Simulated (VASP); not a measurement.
# Sr3Mg (Pm) in VASP: notebook

Runs on Sr3Mg. Level: PBE. Tasks: single point.

Everything below comes from runs of VASP 6.6.1. Logs are shortened: lines on timing, memory, paths and dates and some standing lists are left out, and cuts for length are marked.

### Step 1. The cell of the first run

The structure is monoclinic, space group Pm (No. 6). The conventional cell has a = 6.457 Å, b = 4.418 Å, c = 6.536 Å, α = 90.00°, β = 91.00°, γ = 90.00°. Sr (site symmetry m) has 6 Sr at 3.74 to 4.10 Å and 2 Mg at 3.85 to 3.94 Å as nearest neighbours. Around Sr (site symmetry m) lie 6 Sr at 3.74 to 4.10 Å and 4 Mg at 3.96 to 4.13 Å. Sr (site symmetry m) is surrounded by 4 Mg at 3.71 to 4.12 Å and 4 Sr at 3.83 to 4.01 Å. Around Mg (site symmetry m) lie 10 Sr at 3.71 to 4.13 Å.

The cell comes from a database or a generator and needn't be the stable form of this composition.

### Step 2. Single point, PBE (strained and moved within a subgroup)

Input file INCAR:

```
  PREC = Accurate
  ENCUT = 520
  EDIFF = 1E-6
  ISMEAR = 0
  SIGMA = 0.1
  LREAL = F
  LASPH = T
  NELM = 60
  ALGO = Fast
  ISIF = 2
  LWAVE = F
  LCHARG = F
  GGA = PE
  NBANDS = 24
```

Input file KPOINTS:

```
regular mesh
0
Gamma
  10 8 6
```

Input file POSCAR:

```
Sr3Mg
1.0
    4.4183436701      0.0000000000      0.0000000000
    0.0000000000      6.5361695807      0.0545831200
    0.0000000000      0.0584716447      6.4563463210
Sr Mg
3 1
Direct
    0.0000000000      0.0187878267      0.0201517464
    0.5000000000     -0.0142416588      0.4862458078
    0.5000000000      0.4907651216      0.8111213511
    0.0000000000      0.5046887105      0.3491470947
```

Potentials or basis: VASP PAW PBE potentials, release 64 (Sr_sv, Mg).

On the command line:

```sh
$ cat potpaw_PBE.64/Sr_sv/POTCAR potpaw_PBE.64/Mg/POTCAR > POTCAR
$ mpirun -np 1 vasp_std > vasp.out
```

OUTCAR:

```text
PREC = Accurate
   ENCUT = 520
   EDIFF = 1E-6
   ISMEAR = 0
   LREAL = F
   LASPH = T
   NELM = 60
   ISIF = 2
   GGA = PE

 ion  position               nearest neighbor table
   1  0.000  0.019  0.020-   2 3.74   2 3.74   4 3.85   4 3.94   3 4.01   3 4.01   2 4.10   2 4.10
                             3 4.33   3 4.33
   2  0.500  0.986  0.486-   1 3.74   1 3.74   3 3.83   3 3.94   4 3.96   4 3.96   1 4.10   1 4.10
                             4 4.13   4 4.13
   3  0.500  0.491  0.811-   4 3.71   4 3.71   2 3.83   2 3.94   1 4.01   1 4.01   4 4.12   4 4.12
                             1 4.33   1 4.33
   4  0.000  0.505  0.349-   3 3.71   3 3.71   1 3.85   1 3.94   2 3.96   2 3.96   3 4.12   3 4.12
                             2 4.13   2 4.13

  LATTYP: Found a simple monoclinic cell.
 ALAT       =     6.4566110886
 B/A-ratio  =     0.6843131187
 C/A-ratio  =     1.0123573183
 COS(beta)  =    -0.0174060735

  Lattice vectors:

 A1 = (   0.0000000000,   0.0584716447,   6.4563463210)
 A2 = (  -4.4183436701,   0.0000000000,   0.0000000000)
 A3 = (   0.0000000000,  -6.5361695807,  -0.0545831200)

Analysis of symmetry for initial positions (statically):
=====================================================================
 Subroutine PRICEL returns:
 Original cell was already a primitive cell.

 Routine SETGRP: Setting up the symmetry group for a
 simple monoclinic supercell.

 Subroutine GETGRP returns: Found  2 space group operations
 (whereof  2 operations were pure point group operations)
 out of a pool of  4 trial point group operations.

The static configuration has the point symmetry C_1h.

Analysis of symmetry for dynamics (positions and initial velocities):
=====================================================================
 Subroutine PRICEL returns:
 Original cell was already a primitive cell.

 Routine SETGRP: Setting up the symmetry group for a
 simple monoclinic supercell.

 Subroutine GETGRP returns: Found  2 space group operations
 (whereof  2 operations were pure point group operations)
 out of a pool of  4 trial point group operations.

The dynamic configuration has the point symmetry C_1h.

 Subroutine INISYM returns: Found  2 space group operations
 (whereof  2 operations are pure point group operations),
 and found     1 'primitive' translations

----------------------------------------------------------------------------------------

                                     Primitive cell

  volume of cell :     186.4390

  direct lattice vectors                    reciprocal lattice vectors
     4.418343670  0.000000000  0.000000000     0.226329157  0.000000000  0.000000000
     0.000000000  6.536169581  0.054583120     0.000000000  0.153006378 -0.001385696
     0.000000000  0.058471645  6.456346321     0.000000000 -0.001293544  0.154898078

  length of vectors
     4.418343670  6.536397487  6.456611089     0.226329157  0.153012653  0.154903479

  position of ions in fractional coordinates (direct lattice)
     0.000000000  0.018787827  0.020151746
     0.500000000  0.985758341  0.486245808
     0.500000000  0.490765122  0.811121351
     0.000000000  0.504688710  0.349147095

  ion indices of the primitive-cell ions
   primitive index   ion index
                 1           1
                 2           2
                 3           3
                 4           4

----------------------------------------------------------------------------------------

 KPOINTS: regular mesh

Automatic generation of k-mesh.
 Grid dimensions read from file:
 generate k-points for:   10    8    6

 Generating k-lattice:

  Cartesian coordinates                     Fractional coordinates (reciprocal lattice)
     0.022632916  0.000000000  0.000000000     0.100000000  0.000000000  0.000000000
     0.000000000  0.019125797 -0.000173212     0.000000000  0.125000000 -0.000000000
     0.000000000 -0.000215591  0.025816346     0.000000000  0.000000000  0.166666667

  Length of vectors
     0.022632916  0.019126582  0.025817246

  Shift w.r.t. Gamma in fractional coordinates (k-lattice)
     0.000000000  0.000000000  0.000000000

 Subroutine IBZKPT returns following result:
 ===========================================

 Found    156 irreducible k-points:

 Following reciprocal coordinates:
            Coordinates               Weight
  0.000000  0.000000  0.000000      1.000000
  0.100000  0.000000  0.000000      2.000000
  0.200000  0.000000  0.000000      2.000000
  0.300000  0.000000  0.000000      2.000000
  0.400000  0.000000  0.000000      2.000000
  0.500000  0.000000  0.000000      1.000000
[... 16 lines left out ...]
  0.400000  0.375000  0.000000      4.000000
  0.500000  0.375000  0.000000      2.000000
 [... further k-points ...]
   k-points           NKPTS =    156   k-points in BZ     NKDIM =    156   number of bands    NBANDS=     24
   number of dos      NEDOS =    301   number of ions     NIONS =      4
   total plane-waves  NPLWV =  86400
   dimension x,y,z NGX =    36 NGY =   50 NGZ =   48
   dimension x,y,z NGXF=    72 NGYF=  100 NGZF=   96
   ions per type =               3   1
   NGX,Y,Z   is equivalent  to a cutoff of  13.55, 12.72, 12.36 a.u.
   NGXF,Y,Z  is equivalent  to a cutoff of  27.09, 25.43, 24.72 a.u.
 SYSTEM =  unknown system
   PREC   = accura    normal or accurate (medium, high low for compatibility)
   ISTART =      0    job   : 0-new  1-cont  2-samecut
   ICHARG =      2    charge: 1-file 2-atom 10-const
   ISPIN  =      1    spin polarized calculation?
   LNONCOLLINEAR =      F non collinear calculations
   LSORBIT =      F    spin-orbit coupling
   LASPH  =      T    aspherical Exc in radial PAW
   ENCUT  =  520.0 eV  38.22 Ry    6.18 a.u.   8.22 12.15 12.01*2*pi/ulx,y,z
   NELM   =     60;   NELMIN=  2; NELMDL= -5     # of ELM steps
   EDIFF  = 0.1E-05   stopping-criterion for ELM
   LREAL  =      F    real-space projection
   EDIFFG = 0.1E-04   stopping-criterion for IOM
   NSW    =      0    number of steps for IOM
   IBRION =     -1    ionic relax: 0-MD 1-quasi-New 2-CG
   NFREE  =      0    steps in history (QN), initial steepest desc. (CG)
   ISIF   =      2    stress and relaxation
   ISYM   =      2    0-nonsym 1-usesym 2-fastsym
   POTIM  = 0.5000    time-step for ionic-motion
   TEBEG  =    0.0;   TEEND  =   0.0 temperature during run
   PSTRESS=    0.0 pullay stress
   NELECT =      32.0000    total number of electrons
   NUPDOWN=      -1.0000    fix difference up-down
   EMIN   =  10.00;   EMAX   =-10.00  energy-range for DOS
   EFERMI =   0.00;   METHOD = LEGACY
   ISMEAR =     0;   SIGMA  =   0.10  broadening in eV -4-tet -1-fermi 0-gaus
   EFERMI_NEDOS =   21; number of points for ismear=-14 and -15
   IALGO  =     68    algorithm
   IMIX   =      4    mixing-type and parameters
     AMIX     =   0.40;   BMIX     =  1.00
     AMIX_MAG =   1.60;   BMIX_MAG =  1.00
  volume/ion in A,a.u.               =      46.61       314.54
  Fermi-wavevector in a.u.,A,eV,Ry     =   0.909800  1.719273 11.262031  0.827736
  Thomas-Fermi vector in A             =   2.033887
   LORBIT       =      0    0 simple, 1 ext, 2 COOP (PROOUT), +10 PAW based schemes
   GGA     = PE    functional components
   LHFCALC =     F    Hartree Fock is set to
   AEXX    =    0.0000 exact exchange contribution
   IVDW    =     0    specifies the selected vdW correction
   LEPSILON=     F    determine dielectric tensor
   LRPA    =     F    only Hartree local field effects (RPA)
 non-spin polarized calculation
 RMM-DIIS sequential band-by-band and
 Gauss-broadening in eV      SIGMA  =   0.10
  energy-cutoff  :      520.00
  volume of cell :      186.44
 maximum number of plane-waves:      5044
 NGX is ok and might be reduce to    36
   NGX = 17   NGY = 25   NGZ = 25

 number of electron      32.0000000 magnetization

 Free energy of the ion-electron system (eV)
  ---------------------------------------------------
  ext. energy  EPLUGINS =         0.00000000
  ---------------------------------------------------
  free energy    TOTEN  =        -6.01329592 eV

  energy without entropy =       -5.98937495  energy(sigma->0) =       -6.00133544

 E-fermi :   1.5729     XC(G=0):  -7.5346

 val. band max:        1.5728229771   @ k =   0.2000   0.1250   0.1667
 cond. band min:       1.5758456582   @ k =   0.2000  -0.1250   0.1667
 fundamental gap:      0.0030226811
 Fermi energy:         1.5728919631

 k-point     1 :       0.0000    0.0000    0.0000
  band No.  band energies     occupation
      1     -34.8895      2.00000
      2     -34.8456      2.00000
      3     -34.8013      2.00000
      4     -17.0363      2.00000
      5     -17.0012      2.00000
      6     -16.8787      2.00000
[... 16 lines left out ...]
     23       3.9267      0.00000
     24       4.7391      0.00000

 k-point     2 :       0.1000    0.0000    0.0000
  band No.  band energies     occupation
      1     -34.8891      2.00000
      2     -34.8449      2.00000
      3     -34.8017      2.00000
      4     -17.0297      2.00000
      5     -16.9980      2.00000
      6     -16.8797      2.00000
[... 16 lines left out ...]
     23       3.8436      0.00000
     24       4.5687      0.00000

 k-point     3 :       0.2000    0.0000    0.0000
  band No.  band energies     occupation
      1     -34.8881      2.00000
      2     -34.8428      2.00000
      3     -34.8027      2.00000
      4     -17.0119      2.00000
      5     -16.9887      2.00000
      6     -16.8858      2.00000
[... 16 lines left out ...]
     23       3.6223      0.00000
     24       4.4321      0.00000
[... 514 lines left out ...]
 k-point    23 :       0.4000    0.3750    0.0000
  band No.  band energies     occupation
      1     -34.8844      2.00000
      2     -34.8388      2.00000
      3     -34.8055      2.00000
      4     -16.9804      2.00000
      5     -16.9354      2.00000
      6     -16.9128      2.00000
[... 16 lines left out ...]
     23       3.4463      0.00000
     24       3.6732      0.00000

 k-point    24 :       0.5000    0.3750    0.0000
  band No.  band energies     occupation
      1     -34.8841      2.00000
      2     -34.8376      2.00000
      3     -34.8061      2.00000
      4     -16.9676      2.00000
      5     -16.9295      2.00000
      6     -16.9244      2.00000
[... 16 lines left out ...]
     23       3.4179      0.00000
     24       3.5294      0.00000

 [... further k-points ...]

------------------------ aborting loop because EDIFF is reached ----------------------------------------

  FORCE on cell =-STRESS in cart. coord.  units (eV):
  Direction    XX          YY          ZZ          XY          YZ          ZX
  --------------------------------------------------------------------------------------
  -------------------------------------------------------------------------------------
  Total       -0.9128224     -0.5219286      0.8609845      0.0000000     -0.6228062      0.0000000
  in kB       -7.8444068     -4.4852319      7.3989339      0.0000000     -5.3521310      0.0000000
  external PRESSURE =      -1.6435683 kB  Pullay stress =       0.0000000 kB

 VOLUME and BASIS-vectors are now :
 -----------------------------------------------------------------------------
  energy-cutoff  :      520.00
  volume of cell :      186.44
      direct lattice vectors                 reciprocal lattice vectors
     4.418343670  0.000000000  0.000000000     0.226329157  0.000000000  0.000000000
     0.000000000  6.536169581  0.054583120     0.000000000  0.153006378 -0.001385696
     0.000000000  0.058471645  6.456346321     0.000000000 -0.001293544  0.154898078

 POSITION                                       TOTAL-FORCE (eV/Angst)
 -----------------------------------------------------------------------------------
      0.00000      0.12398      0.13113         0.000000     -0.243306     -0.382492
      2.20917      6.47152      3.19318         0.000000      0.104936      0.078616
      2.20917      3.25515      5.26367         0.000000      0.176425      0.388902
      0.00000      3.31915      2.28176         0.000000     -0.038055     -0.085026
 -----------------------------------------------------------------------------------
    total drift:                                0.000000     -0.000421     -0.000163

  FREE ENERGIE OF THE ION-ELECTRON SYSTEM (eV)
  ---------------------------------------------------
  free  energy   TOTEN  =        -6.0132959243 eV

  energy  without entropy=       -5.9893749539  energy(sigma->0) =       -6.00133544
```

It took 8.3 min on 1 thread of AMD EPYC 9R45 (Zen 5), shared host; peak memory 0.71 GiB.

Results:

| Property | Result |
| --- | --- |
| Free energy | -6.0133 eV |
| Pressure | -0.2 GPa |
| Largest force | 0.453 eV/Å |
| Band gap on the k mesh | none (metal or under the smearing width) |

Forces on the atoms (eV/Å):
```
Sr   0.000 -0.243 -0.382
Sr   0.000  0.105  0.079
Sr   0.000  0.176  0.389
Mg   0.000 -0.038 -0.085
```

Stress tensor (GPa, compression positive):
```
-0.78  0.00  0.00
 0.00 -0.45 -0.54
 0.00 -0.54  0.74
```

Levels at points of the mesh, in eV from the Fermi level:
| k point | band 13 | band 14 | band 15 | band 16 | band 17 | band 18 | band 19 | band 20 |
| --- | --- | --- | --- | --- | --- | --- | --- | --- |
| (0.00, 0.00, 0.00) | -4.08 | -1.41 | -0.57 | -0.07 | -0.06 | 0.57 | 0.68 | 1.84 |
| (0.50, 0.00, 0.00) | -2.23 | -1.78 | -0.09 | -0.02 | 0.04 | 0.75 | 0.89 | 1.07 |
| (0.00, 0.50, 0.00) | -3.30 | -2.77 | -0.57 | -0.44 | 0.55 | 0.98 | 1.36 | 1.51 |
| (0.50, 0.50, 0.00) | -1.92 | -1.17 | -1.03 | -0.49 | 0.30 | 0.84 | 0.84 | 1.18 |
| (0.00, 0.00, 0.50) | -3.29 | -2.68 | -0.25 | -0.19 | 0.07 | 0.68 | 1.21 | 1.89 |
| (0.50, 0.00, 0.50) | -2.05 | -1.23 | -0.83 | -0.47 | -0.16 | 0.51 | 0.65 | 0.74 |
| (0.00, 0.50, 0.50) | -2.76 | -1.99 | -1.83 | -1.48 | 1.12 | 1.20 | 1.58 | 1.63 |
| (0.50, 0.50, 0.50) | -2.01 | -0.69 | -0.61 | -0.44 | -0.03 | 0.03 | 0.09 | 0.52 |

(Continued in part 2 of 2.)
